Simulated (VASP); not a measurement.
Write the native input for VASP 6.6.1 that does the following.

```
Task                   : single point
Functional             : PBEsol
Potentials or basis    : VASP PAW PBE potentials, release 64 (In_d, Bi_d)
Cutoff                 : 520 eV
k mesh                 : 6 × 6 × 6
Occupations            : gaussian, width 0.1 eV
Spin                   : no spin polarisation
Dipole correction      : no
Further INCAR settings : ALGO = Fast; EDIFF = 1e-06; NBANDS = 21
```

The structure of InBi lies in POSCAR:

```
InBi
1.0
    0.0000000000      3.3733002240      3.3733002240
    3.3733002240      0.0000000000      3.3733002240
    3.3733002240      3.3733002240      0.0000000000
In Bi
1 1
Direct
    0.0000000000      0.0000000000      0.0000000000
    0.7500000000      0.7500000000      0.7500000000
```

Measurements of this composition are mostly on another form, of space group No. 129.

The cell isn't the ideal one: As replaced by Bi, lengths x 1.067, strained and moved within the space group.

These files were run (other wordings do the same):

INCAR

```
SYSTEM = InBi
  PREC = Accurate
  ENCUT = 520
  EDIFF = 1E-6
  ISMEAR = 0
  SIGMA = 0.1
  LREAL = .False.
  LASPH = .True.
  NELM = 100
  ALGO = Fast
  ISIF = 2
  LWAVE = .False.
  LCHARG = .False.
  GGA = PS
  NBANDS = 21
```

KPOINTS

```
Automatic mesh
0
Gamma
  6 6 6
  0 0 0
```

Potentials or basis: VASP PAW PBE potentials, release 64 (In_d, Bi_d).

Run with:

```bash
$ cat potpaw_PBE.64/In_d/POTCAR potpaw_PBE.64/Bi_d/POTCAR > POTCAR
$ mpirun -np 1 vasp_std > vasp.out
```

It gave:

```yaml
Pressure: -0.3 GPa
Band_gap_on_the_k_mesh: none (metal or under the smearing width)
```

Caveat: the PAW data sets were made with another functional, which shifts forces and pressure a little; spin-orbit coupling is left out, which moves the levels of the heavy elements.

Run time: 13 s on 1 thread of Intel(R) Xeon(R) 6975P-C (Granite Rapids), with other jobs on the host, peak memory 0.2 GiB.
